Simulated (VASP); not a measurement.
# Li15Ta16HO48 (a cell with a defect) in VASP: a series of runs

The runs below take Li15Ta16HO48 (a cell with a defect) through single point, with HSE06.

Everything below comes from runs of VASP 6.6.1. Logs are shortened: lines on timing, memory, paths and dates and some standing lists are left out, and cuts for length are marked.

### Step 1. The cell of the first run

The cell holds a defect, 80 atoms: a = 11.049 Å, b = 11.049 Å, c = 11.049 Å, α = 56.05°, β = 56.05°, γ = 56.05°.

### Step 2. Single point, HSE06

Input file POSCAR:

```
Li15Ta16HO48
1.0
    5.1915498800      2.9973426800      9.2815088600
   -5.1915498800      2.9973426800      9.2815088600
    0.0000000000     -5.9946854700      9.2815088200
Li Ta O H
15 16 48 1
Direct
    0.3496446179      0.3531253261      0.3713347271
    0.1131946913      0.1050056142      0.1030224283
    0.3557468308      0.3587440306      0.8586648248
    0.1041001786      0.1145282278      0.6070433300
    0.3571965325      0.8571874117      0.3551913460
    0.1060818362      0.6099674456      0.1052874523
    0.3567071028      0.8577600410      0.8595035021
    0.1083787109      0.6058272788      0.6078133567
    0.8572663026      0.3599877326      0.3578080085
    0.6112515848      0.1015224120      0.1068570606
    0.8610306542      0.3552079626      0.8538949282
    0.6044989136      0.1105717752      0.6074559564
    0.8560662796      0.8571398321      0.3551272207
    0.6110889628      0.6136118897      0.1122265412
    0.8524312132      0.8586433747      0.8645422593
    0.4994589031      0.4995417255      0.5002548866
    0.2478167252      0.2484879790      0.2505150604
    0.5035047779      0.4868672844      1.0179547872
    0.2490073179      0.2499638573      0.7498254415
    0.4987317366      0.9996891970      0.4981679279
    0.2492437670      0.7480849174      0.2494429200
    0.4995264786      1.0002384293      0.9988782851
    0.2445423646      0.7534815580      0.7441463954
    0.9966052996      0.4999221698      0.5008248375
    0.7565736582      0.2438783199      0.2512190119
    0.9980690303      0.5013043068      0.9989252057
    0.7458856970      0.2532553046      0.7469412313
    0.9967178769      0.9987905974      0.5008828472
    0.7465744382      0.7454157781      0.2546044852
    1.0007332828      0.9972539673      0.9973275272
    0.7479805496      0.7485303885      0.7497885497
    0.1391272304      0.3230653101      0.4366417804
    0.3196939405      0.4425056046      0.1330892956
    0.4364962853      0.1418670678      0.3209543902
    0.1865061931      0.0723531244      0.3882010024
    0.3867620029      0.1878572265      0.0727142074
    0.0713440041      0.3876403607      0.1880784280
    0.1379236864      0.3230483839      0.9380135145
    0.3215325749      0.4378631718      0.6367320321
    0.4384971284      0.1370811915      0.8219585831
    0.1887844562      0.0718351781      0.8886806438
    0.3876271419      0.1876488753      0.5726075103
    0.0724207199      0.3877147841      0.6883741435
    0.1351942703      0.8235462582      0.4377913594
    0.3229365589      0.9372312755      0.1372319726
    0.4370913806      0.6375545795      0.3218163416
    0.1884846968      0.5710676159      0.3879455397
    0.3870193069      0.6878343635      0.0705439956
    0.0723979891      0.8867061688      0.1882514259
    0.1445135131      0.8195275878      0.9347887967
    0.3218067421      0.9374800149      0.6341671498
    0.4465081921      0.6377372469      0.8152422308
    0.1885551572      0.5735754423      0.8861350917
    0.3795356316      0.6908555253      0.5701312371
    0.0658028789      0.8890963632      0.6892663670
    0.6367606688      0.3222325106      0.4371580251
    0.8209950354      0.4395578045      0.1352304976
    0.9391892197      0.1391560430      0.3190111671
    0.6888227596      0.0727164679      0.3873117040
    0.8868119136      0.1876076889      0.0715694589
    0.5702302786      0.3852626562      0.1918639417
    0.6364175742      0.3227503197      0.9391018170
    0.8291841577      0.4279629318      0.6427165370
    0.9397711556      0.1337448531      0.8217324470
    0.6880635452      0.0720926516      0.8891418649
    0.8853113273      0.1896164316      0.5707899485
    0.5680175288      0.3824752622      0.6906665389
    0.6402560230      0.8315010436      0.4276508642
    0.8257719914      0.9358889376      0.1338398113
    0.9363643085      0.6363177579      0.3233210636
    0.6895297392      0.5682597577      0.3814323236
    0.8879988784      0.6881802152      0.0719502649
    0.5717173059      0.8864899072      0.1886349532
    0.6386156710      0.8221901022      0.9373462045
    0.8191870104      0.9405842639      0.6347352847
    0.9377830746      0.6387801734      0.8208626603
    0.6876391441      0.5715685926      0.8869835817
    0.8872200274      0.6877025626      0.5719547086
    0.5710065549      0.8861857960      0.6877633548
    0.5397977754      0.6281476926      0.7234055574
```

Input file INCAR.step1:

```
ALGO = Normal
EDIFF = 1E-5
ENCUT = 520
GGA = PE
ISIF = 2
ISMEAR = -1
LASPH = True
LCHARG = False
LREAL = Auto
LUSENCCL = False
LWAVE = True
NBANDS = 301
NELM = 80
PREC = Accurate
SIGMA = 0.01
```

Input file INCAR.step2:

```
ALGO = Normal
EDIFF = 1E-6
ENCUT = 520
GGA = PE
HFSCREEN = 0.2079
ISIF = 2
ISMEAR = -1
ISTART = 1
LASPH = True
LCHARG = False
LHFCALC = True
LREAL = Auto
LUSENCCL = False
LWAVE = False
NBANDS = 301
NELM = 80
PREC = Accurate
PRECFOCK = Fast
SIGMA = 0.01
```

Input file KPOINTS:

```
k-points
0
Gamma
  1 1 1
```

Potentials or basis: VASP PAW PBE potentials, release 64 (Li_sv, Ta_pv, O, H).

Started as:

```bash
> cat potpaw_PBE.64/Li_sv/POTCAR potpaw_PBE.64/Ta_pv/POTCAR potpaw_PBE.64/O/POTCAR potpaw_PBE.64/H/POTCAR > POTCAR
> cp INCAR.step1 INCAR
> mpirun -np 1 vasp_gam > vasp.out
> cp INCAR.step2 INCAR
> mpirun -np 1 vasp_gam > vasp.out
```

OUTCAR:

```text
EDIFF = 1E-6
   ENCUT = 520
   GGA = PE
   HFSCREEN = 0.2079
   ISIF = 2
   ISMEAR = -1
   ISTART = 1
   LASPH = True
   LHFCALC = True
   LREAL = Auto
   NELM = 80
   PREC = Accurate
   PRECFOCK = Fast

 ion  position               nearest neighbor table
   1  0.350  0.353  0.371-  42 2.03  47 2.08  32 2.18  61 2.19  34 2.24  24 3.03  20 3.03  17 3.04
                            18 3.04
   2  0.113  0.105  0.103-  45 2.09  38 2.12  58 2.15  41 2.20  49 2.26  30 3.03  19 3.03  21 3.07
                            25 3.07
   3  0.356  0.359  0.859-  67 2.07  53 2.10  36 2.11  38 2.24  39 2.28  40 2.28  19 3.01  26 3.07
                            16 3.08  22 3.08
   4  0.104  0.115  0.607-  64 2.07  32 2.08  51 2.14  66 2.27  35 2.28  28 3.06  17 3.06  27 3.07
                            23 3.09
   5  0.357  0.857  0.355-  54 2.09  73 2.10  35 2.13  45 2.23  46 2.25  44 2.26  21 3.00  22 3.06
                            16 3.08  28 3.10
   6  0.106  0.610  0.105-  33 2.09  50 2.10  70 2.13  72 2.24  53 2.25  37 2.27  26 3.00  29 3.09
                            23 3.10  17 3.11
   7  0.357  0.858  0.860-  48 2.09  41 2.10  79 2.11  50 2.21  52 2.29  30 3.05  23 3.08  20 3.10

   8  0.108  0.606  0.608-  39 2.10  76 2.11  44 2.13  43 2.24  47 2.26  78 2.27  24 3.01  19 3.06
                            21 3.08  31 3.09
   9  0.857  0.360  0.358-  71 2.04  66 2.10  37 2.10  56 2.28  58 2.29  25 3.00  16 3.07  26 3.08
                            28 3.10
  10  0.611  0.102  0.107-  69 2.10  62 2.15  34 2.15  65 2.21  73 2.23  36 2.28  22 2.98  29 3.06
                            27 3.09
  11  0.861  0.355  0.854-  43 2.09  60 2.12  77 2.14  63 2.17  64 2.26  62 2.28  27 3.01  24 3.03
                            30 3.07  18 3.09
  12  0.604  0.111  0.607-  40 2.09  56 2.10  75 2.11  42 2.24  59 2.26  20 3.03  19 3.05  25 3.06

  13  0.856  0.857  0.355-  49 2.12  59 2.12  78 2.13  68 2.19  70 2.25  69 2.25  29 2.99  24 3.07
                            20 3.07  30 3.07
  14  0.611  0.614  0.112-  46 2.07  57 2.07  74 2.07  18 3.05  21 3.10  31 3.10
  15  0.852  0.859  0.865-  72 2.08  65 2.08  55 2.12  74 2.23  22 3.03  31 3.06  26 3.07
  16  0.499  0.500  0.500-  39 1.91  56 1.91  46 1.92  71 2.07  67 2.08  54 2.09   9 3.07   5 3.08
                             3 3.08
  17  0.248  0.248  0.251-  35 1.89  37 1.90  36 1.90  32 2.09  34 2.09  33 2.13   1 3.04   4 3.06
                             6 3.11
  18  0.504  0.487  0.018-  33 1.87  62 1.89  61 1.94  48 2.08  52 2.10  77 2.11   1 3.04  14 3.05
                            11 3.09
  19  0.249  0.250  0.750-  43 1.90  41 1.90  42 1.91  39 2.09  38 2.10  40 2.10   3 3.01   2 3.03
                            12 3.05   8 3.06
  20  0.499  1.000  0.498-  68 1.88  51 1.90  34 1.91  79 2.10  42 2.10  59 2.12  12 3.03   1 3.03
                            13 3.07   7 3.10
  21  0.249  0.748  0.249-  47 1.90  49 1.90  48 1.91  46 2.09  45 2.11  44 2.11   5 3.00   2 3.07
                             8 3.08  14 3.10
  22  0.500  0.000  0.999-  40 1.90  45 1.90  74 1.91  36 2.09  65 2.10  73 2.10  10 2.98  15 3.03
                             5 3.06   3 3.08
  23  0.245  0.753  0.744-  54 1.88  55 1.88  53 1.90  51 2.09  50 2.10  52 2.21   7 3.08   4 3.09
                             6 3.10
  24  0.997  0.500  0.501-  63 1.88  70 1.90  32 1.91  78 2.08  43 2.11  47 2.12   8 3.01   1 3.03
[... 48 lines left out ...]
  65  0.688  0.072  0.889-  27 1.92  15 2.08  22 2.10  10 2.21
  66  0.885  0.190  0.571-  27 1.90   9 2.10  28 2.10   4 2.27
  67  0.568  0.382  0.691-  27 1.88   3 2.07  16 2.08
  68  0.640  0.832  0.428-  20 1.88  29 2.05  13 2.19
  69  0.826  0.936  0.134-  30 1.88  10 2.10  29 2.14  13 2.25
  70  0.936  0.636  0.323-  24 1.90  29 2.09   6 2.13  13 2.25
  71  0.690  0.568  0.381-  29 1.88   9 2.04  16 2.07
  72  0.888  0.688  0.072-  29 1.93  15 2.08  26 2.09   6 2.24
  73  0.572  0.886  0.189-  29 1.91  22 2.10   5 2.10  10 2.23
  74  0.639  0.822  0.937-  22 1.91  14 2.07  31 2.10  15 2.23
  75  0.819  0.941  0.635-  28 1.89  12 2.11  31 2.11
  76  0.938  0.639  0.821-  26 1.90  31 2.10   8 2.11
  77  0.688  0.572  0.887-  31 1.89  18 2.11  11 2.14
  78  0.887  0.688  0.572-  31 1.90  24 2.08  13 2.13   8 2.27
  79  0.571  0.886  0.688-  31 1.90  20 2.10   7 2.11
  80  0.540  0.628  0.723-  52 0.97

[... 261 lines left out ...]
   ICHARG =      0    charge: 1-file 2-atom 10-const
   ISPIN  =      1    spin polarized calculation?
   LNONCOLLINEAR =      F non collinear calculations
   LSORBIT =      F    spin-orbit coupling
   LASPH  =      T    aspherical Exc in radial PAW
   ENCUT  =  520.0 eV  38.22 Ry    6.18 a.u.  20.54 20.54 20.54*2*pi/ulx,y,z
   NELM   =     80;   NELMIN=  2; NELMDL=  0     # of ELM steps
   EDIFF  = 0.1E-05   stopping-criterion for ELM
   LREAL  =      T    real-space projection
   EDIFFG = 0.1E-04   stopping-criterion for IOM
   NSW    =      0    number of steps for IOM
   IBRION =     -1    ionic relax: 0-MD 1-quasi-New 2-CG
   NFREE  =      0    steps in history (QN), initial steepest desc. (CG)
   ISIF   =      2    stress and relaxation
   ISYM   =      3    0-nonsym 1-usesym 2-fastsym
   POTIM  = 0.5000    time-step for ionic-motion
   TEBEG  =    0.0;   TEEND  =   0.0 temperature during run
   PSTRESS=    0.0 pullay stress
   NELECT =     510.0000    total number of electrons
   NUPDOWN=      -1.0000    fix difference up-down
   EMIN   =  10.00;   EMAX   =-10.00  energy-range for DOS
   EFERMI =   0.00;   METHOD = LEGACY
   ISMEAR =    -1;   SIGMA  =   0.01  broadening in eV -4-tet -1-fermi 0-gaus
   EFERMI_NEDOS =   21; number of points for ismear=-14 and -15
   IALGO  =     38    algorithm
   IMIX   =      1    mixing-type and parameters
     AMIX     =   0.40;   BMIX     =  1.00
     AMIX_MAG =   1.60;   BMIX_MAG =  1.00
  volume/ion in A,a.u.               =      10.83        73.10
  Fermi-wavevector in a.u.,A,eV,Ry     =   1.371925  2.592563 25.608601  1.882179
  Thomas-Fermi vector in A             =   2.497578
   LORBIT       =      0    0 simple, 1 ext, 2 COOP (PROOUT), +10 PAW based schemes
   GGA     = PE    functional components
   LHFCALC =     T    Hartree Fock is set to
   PRECFOCK=fast      Normal, Fast or Accurate (Low or Medium for compatibility)
   ENCUT4O =  -1.0   cutoff for four orbital integrals eV
   NKREDX  =     1    reduce k-point grid by
   NKREDY  =     1    reduce k-point grid by
   NKREDZ  =     1    reduce k-point grid by
   AEXX    =    0.2500 exact exchange contribution
   HFSCREEN=    0.2079 screening length (either q_TF or 0.3 A-1)
   HFSCREENC=   0.2079 screening length for correlation (either q_TF or 0.3 A-1)
   ENCUTFOCK=  -1.0 apply spherical cutoff to Coloumb kernel
   IVDW    =     0    specifies the selected vdW correction
   LEPSILON=     F    determine dielectric tensor
   LRPA    =     F    only Hartree local field effects (RPA)
 non-spin polarized calculation
  energy-cutoff  :      520.00
  volume of cell :      866.57
 maximum number of plane-waves:     11712
 NGX is ok and might be reduce to    84
  NGX = 42; NGY = 42; NGZ = 42

 number of electron     510.0000017 magnetization

 Free energy of the ion-electron system (eV)
  ---------------------------------------------------
  ext. energy  EPLUGINS =         0.00000000
  ---------------------------------------------------
  free energy    TOTEN  =      -808.37611152 eV

  energy without entropy =     -808.37611152  energy(sigma->0) =     -808.37611152

 E-fermi :   0.7124     XC(G=0):  -8.7830

 val. band max:        0.4182003046   @ k =   0.0000   0.0000   0.0000
 cond. band min:       5.6942658817   @ k =   0.0000   0.0000   0.0000
 fundamental gap:      5.2760655771
 Fermi energy:         0.7124327045

 k-point     1 :       0.0000    0.0000    0.0000
  band No.  band energies     occupation
      1     -45.0118      2.00000
      2     -44.9707      2.00000
      3     -44.9459      2.00000
      4     -44.9294      2.00000
      5     -44.9143      2.00000
      6     -44.9009      2.00000
[... 259 lines left out ...]
    266       6.5317      0.00000
    267       6.5572      0.00000
 [bands above 267 left out]

------------------------ aborting loop because EDIFF is reached ----------------------------------------

  FORCE on cell =-STRESS in cart. coord.  units (eV):
  Direction    XX          YY          ZZ          XY          YZ          ZX
  --------------------------------------------------------------------------------------
  -------------------------------------------------------------------------------------
  Total      -15.6442955    -15.5617875    -17.0017980     -2.3311704      0.5803781      2.5202711
  in kB      -28.9243311    -28.7717844    -31.4341822     -4.3100403      1.0730460      4.6596637
  external PRESSURE =     -29.7100992 kB  Pullay stress =       0.0000000 kB

 VOLUME and BASIS-vectors are now :
 -----------------------------------------------------------------------------
  energy-cutoff  :      520.00
  volume of cell :      866.57
      direct lattice vectors                 reciprocal lattice vectors
     5.191549880  2.997342680  9.281508860     0.096310353  0.055604808  0.035913701
    -5.191549880  2.997342680  9.281508860    -0.096310353  0.055604808  0.035913701
     0.000000000 -5.994685470  9.281508820     0.000000000 -0.111209616  0.035913701

 POSITION                                       TOTAL-FORCE (eV/Angst)
 -----------------------------------------------------------------------------------
     -0.01807     -0.11959      9.96931        -0.000527      0.007705     -0.002404
      0.04251      0.03643      2.98143        -0.001798     -0.000211      0.000729
     -0.01556     -3.00585     14.60126         0.000354     -0.000588      0.001074
     -0.05414     -2.98373      7.66348         0.000729      0.001688     -0.000722
     -2.59573      1.51066     14.56803         0.000038     -0.000583     -0.000942
     -2.61595      1.51508      7.62324        -0.000402      0.001417      0.000411
[... 72 lines left out ...]
     -1.63627      0.24478     19.90843        -0.037576      0.004660     -0.019652
     -0.45867     -0.83586     17.55459         0.084507      0.133614     -0.012241
 -----------------------------------------------------------------------------------
    total drift:                               -0.022232     -0.005627      0.047406

  FREE ENERGIE OF THE ION-ELECTRON SYSTEM (eV)
  ---------------------------------------------------
  free  energy   TOTEN  =      -808.3761115240 eV

  energy  without entropy=     -808.3761115240  energy(sigma->0) =     -808.37611152
```

Wall time 20 min (1 × NVIDIA H100 80GB with 1 thread of AMD EPYC 7R13 (Zen 3), shared host); peak memory 1.9 GiB.

What came out:

* Free energy: -808.3761 eV
* Largest force: 0.159 eV/Å
* Band gap on the k mesh: 5.28 eV

Forces in eV/Å, atoms in the order of the input:
```
Li  -0.001  0.008 -0.002
Li  -0.002  0.000  0.001
Li   0.000 -0.001  0.001
Li   0.001  0.002 -0.001
Li   0.000 -0.001 -0.001
Li   0.000  0.001  0.000
Li   0.005 -0.001 -0.008
Li  -0.001  0.001  0.000
Li   0.005  0.000 -0.001
Li  -0.003 -0.002 -0.001
Li  -0.001 -0.002  0.002
Li   0.000  0.000 -0.001
Li   0.004 -0.001  0.002
Li  -0.001  0.001 -0.004
Li   0.003  0.001 -0.001
Ta  -0.007  0.006  0.052
Ta  -0.005  0.008  0.067
Ta  -0.058  0.061  0.024
Ta   0.004 -0.002  0.057
Ta  -0.016 -0.015  0.065
Ta   0.007  0.005  0.053
Ta   0.004  0.001  0.062
Ta   0.022 -0.021  0.102
Ta   0.006  0.018  0.067
Ta  -0.034  0.014  0.051
Ta   0.006  0.000  0.063
Ta   0.015 -0.010  0.064
Ta  -0.004  0.011  0.065
Ta   0.008  0.021  0.059
Ta   0.027  0.007  0.067
Ta  -0.002  0.003  0.057
O    0.031  0.003 -0.015
O   -0.029 -0.053 -0.033
O   -0.017  0.030 -0.017
O    0.020 -0.040 -0.024
O    0.023  0.032 -0.020
O   -0.039  0.003 -0.021
O    0.035  0.002 -0.020
O   -0.015 -0.030 -0.017
O   -0.022  0.033 -0.021
O    0.018 -0.031 -0.018
O    0.021  0.027 -0.017
O   -0.039  0.003 -0.023
O    0.042  0.005 -0.023
O   -0.018 -0.034 -0.017
O   -0.015  0.023 -0.010
O    0.017 -0.037 -0.022
O    0.014  0.028 -0.013
O   -0.044  0.003 -0.019
O    0.024 -0.003 -0.014
O   -0.015 -0.028 -0.020
O   -0.067 -0.117  0.015
O    0.018 -0.042 -0.026
O    0.029  0.043 -0.034
O   -0.056  0.005 -0.033
O    0.032  0.000 -0.015
O   -0.018 -0.035 -0.021
O   -0.009  0.026 -0.011
O    0.020 -0.047 -0.031
O    0.023  0.036 -0.026
O    0.004 -0.023  0.016
O    0.051  0.011 -0.030
O   -0.022 -0.050 -0.027
O   -0.035  0.042 -0.025
O    0.016 -0.025 -0.013
O    0.018  0.030 -0.017
O   -0.048  0.005 -0.030
O    0.051  0.006 -0.029
O   -0.025 -0.053 -0.029
O   -0.023  0.034 -0.023
O    0.017 -0.044 -0.027
O    0.009  0.021 -0.010
O   -0.035  0.001 -0.016
O    0.034  0.004 -0.018
O   -0.024 -0.043 -0.023
O   -0.020  0.033 -0.019
O    0.020 -0.034 -0.025
O    0.019  0.031 -0.018
O   -0.038  0.005 -0.020
H    0.085  0.134 -0.012
```

Levels at points of the mesh, in eV from the valence-band top:
```csv
k point,band 251,band 252,band 253,band 254,band 255,band 256,band 257,band 258,band 259,band 260
"(0.00, 0.00, 0.00)",-0.22,-0.21,-0.16,-0.01,0.00,5.28,5.36,5.41,5.46,5.55
```

Caveat: the k points lie up to 0.73 Å⁻¹ apart; the cutoff is under 1.25 times the usual one of these potentials, so pressure, stress and relaxed cells hold a basis-set (Pulay) error; the PAW data sets were made with another functional, which shifts forces and pressure a little; spin-orbit coupling is left out, which moves the levels of the heavy elements.

(Continued in part 2 of 2.)
